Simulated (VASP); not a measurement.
# CrB (Cmcm) in VASP: notebook, part 2 of 2

VASP 6.6.1.

## (3) Single point, PBEsol

The input, INCAR:

```
SYSTEM = CrB
PREC = Accurate ; ENCUT = 520
EDIFF = 1E-6 ; ISMEAR = 0
SIGMA = 0.1 ; LREAL = .False.
LASPH = .True. ; NELM = 100
ALGO = Normal ; ISIF = 2
LWAVE = .False. ; LCHARG = .False.
GGA = PS ; NBANDS = 23
```

The input, KPOINTS:

```
regular mesh
0
Gamma
  8 8 6
  0 0 0
```

The input, POSCAR:

```
CrB
1.0
    1.4467341030     -3.8871236836      0.0000000000
    1.4467341030      3.8871236836      0.0000000000
    0.0000000000      0.0000000000      2.8937981330
Cr B
2 2
Direct
    0.8545485171      0.1454514829      0.7500000000
    0.1454514829      0.8545485171      0.2500000000
    0.5652329436      0.4347670564      0.7500000000
    0.4347670564      0.5652329436      0.2500000000
```

Potentials or basis: VASP PAW PBE potentials, release 64 (Cr_pv, B).

Run with:

```console
> cat potpaw_PBE.64/Cr_pv/POTCAR potpaw_PBE.64/B/POTCAR > POTCAR
> mpirun -np 1 vasp_std > vasp.out
```

OUTCAR:

```text
SYSTEM = CrB
   PREC = Accurate
   ENCUT = 520
   EDIFF = 1E-6
   ISMEAR = 0
   LREAL = .False.
   LASPH = .True.
   NELM = 100
   ISIF = 2
   GGA = PS

 ion  position               nearest neighbor table
   1  0.855  0.145  0.750-   4 2.14   4 2.14   4 2.14   4 2.14   3 2.19   3 2.19   3 2.25   2 2.61
                             2 2.61   2 2.61   2 2.61   2 2.68   2 2.68
   2  0.145  0.855  0.250-   3 2.14   3 2.14   3 2.14   3 2.14   4 2.19   4 2.19   4 2.25   1 2.61
                             1 2.61   1 2.61   1 2.61   1 2.68   1 2.68
   3  0.565  0.435  0.750-   4 1.77   4 1.77   2 2.14   2 2.14   2 2.14   2 2.14   1 2.19   1 2.19
                             1 2.25
   4  0.435  0.565  0.250-   3 1.77   3 1.77   1 2.14   1 2.14   1 2.14   1 2.14   2 2.19   2 2.19
                             2 2.25
[... 832 lines left out ...]
  Total       -0.0544551     -0.0123393     -0.0262750      0.0000000      0.0000000      0.0000000
  in kB       -2.6806136     -0.6074170     -1.2934158      0.0000000      0.0000000      0.0000000
  external PRESSURE =      -1.5271488 kB  Pullay stress =       0.0000000 kB

 VOLUME and BASIS-vectors are now :
 -----------------------------------------------------------------------------
  energy-cutoff  :      520.00
  volume of cell :       32.55
      direct lattice vectors                 reciprocal lattice vectors
     1.446734103 -3.887123684  0.000000000     0.345606009 -0.128629815  0.000000000
     1.446734103  3.887123684  0.000000000     0.345606009  0.128629815  0.000000000
     0.000000000  0.000000000  2.893798133     0.000000000  0.000000000  0.345566606

 POSITION                                       TOTAL-FORCE (eV/Angst)
 -----------------------------------------------------------------------------------
      1.44673     -2.75635      2.17035         0.000000      0.020087     -0.000000
      1.44673      2.75635      0.72345         0.000000     -0.020087      0.000000
      1.44673     -0.50714      2.17035         0.000000     -0.012046      0.000000
      1.44673      0.50714      0.72345         0.000000      0.012046     -0.000000
 -----------------------------------------------------------------------------------
    total drift:                               -0.000000     -0.000000     -0.000000

  FREE ENERGIE OF THE ION-ELECTRON SYSTEM (eV)
  ---------------------------------------------------
  free  energy   TOTEN  =       -36.8766515053 eV

  energy  without entropy=      -36.8631712705  energy(sigma->0) =      -36.86991139
```

OSZICAR:

```text
N       E                     dE             d eps       ncg     rms          rms(c)
DAV:   1     0.294679228538E+03    0.29468E+03   -0.16766E+04  3864   0.155E+03
DAV:   2    -0.322569684385E+02   -0.32694E+03   -0.31223E+03  3892   0.448E+02
DAV:   3    -0.458628179693E+02   -0.13606E+02   -0.13300E+02  4742   0.102E+02
DAV:   4    -0.460868596567E+02   -0.22404E+00   -0.22381E+00  4242   0.122E+01
DAV:   5    -0.460930136880E+02   -0.61540E-02   -0.61534E-02  5241   0.195E+00    0.330E+01
DAV:   6    -0.389024112448E+02    0.71906E+01   -0.61717E+01  4524   0.866E+01    0.128E+01
DAV:   7    -0.369591718734E+02    0.19432E+01   -0.12277E+01  4272   0.426E+01    0.414E+00
DAV:   8    -0.368912914631E+02    0.67880E-01   -0.47452E-01  4424   0.557E+00    0.156E+00
DAV:   9    -0.368779125540E+02    0.13379E-01   -0.52078E-02  4895   0.164E+00    0.390E-01
DAV:  10    -0.368766716377E+02    0.12409E-02   -0.70113E-03  4295   0.881E-01    0.889E-02
DAV:  11    -0.368766647667E+02    0.68710E-05   -0.36533E-04  5011   0.144E-01    0.366E-02
DAV:  12    -0.368766540522E+02    0.10714E-04   -0.89537E-05  4690   0.101E-01    0.138E-02
DAV:  13    -0.368766516789E+02    0.23733E-05   -0.89460E-06  4960   0.333E-02    0.314E-03
DAV:  14    -0.368766515053E+02    0.17357E-06   -0.39115E-07  3291   0.549E-03
   1 F= -.36876652E+02 E0= -.36869911E+02  d E =-.134802E-01
```

Wall time 43 s (1 thread of AMD EPYC 9R45 (Zen 5), shared host); peak memory 0.17 GiB.

Results:

* Free energy: -36.8767 eV
* Pressure: -0.2 GPa
* Largest force: 0.020 eV/Å
* Band gap on the k mesh: none (metal or under the smearing width)

Forces in eV/Å, atoms in the order of the input:
```
Cr   0.000  0.020  0.000
Cr   0.000 -0.020  0.000
B    0.000 -0.012  0.000
B    0.000  0.012  0.000
```

Levels at points of the mesh, in eV from the Fermi level:
| k point | band 11 | band 12 | band 13 | band 14 | band 15 | band 16 | band 17 | band 18 | band 19 | band 20 |
| --- | --- | --- | --- | --- | --- | --- | --- | --- | --- | --- |
| (0.00, 0.00, 0.00) | -3.32 | -3.31 | -1.89 | -0.78 | -0.27 | -0.11 | 0.42 | 0.69 | 1.18 | 4.06 |
| (0.50, 0.00, 0.00) | -4.45 | -3.12 | -2.16 | -1.61 | -0.36 | -0.15 | 0.84 | 0.92 | 1.18 | 3.86 |
| (0.50, 0.50, 0.00) | -3.62 | -3.13 | -2.23 | -0.62 | -0.28 | 0.45 | 0.82 | 0.93 | 1.51 | 2.78 |
| (0.00, 0.00, 0.50) | -3.52 | -3.52 | -2.87 | -2.87 | 0.92 | 0.92 | 1.13 | 1.13 | 2.33 | 2.33 |
| (0.50, 0.00, 0.50) | -4.28 | -4.28 | -2.46 | -2.46 | 1.02 | 1.02 | 1.13 | 1.13 | 3.32 | 3.32 |
| (0.50, 0.50, 0.50) | -2.57 | -2.57 | -2.10 | -2.10 | -0.64 | -0.64 | 0.39 | 0.39 | 1.40 | 1.40 |

Caveat: the k mesh is coarse (spacing up to 0.36 Å⁻¹), so the values aren't converged; the PAW data sets were made with another functional, which shifts forces and pressure a little. Spin polarisation is off, so any magnetic state and its effect on volume and gap are missing.
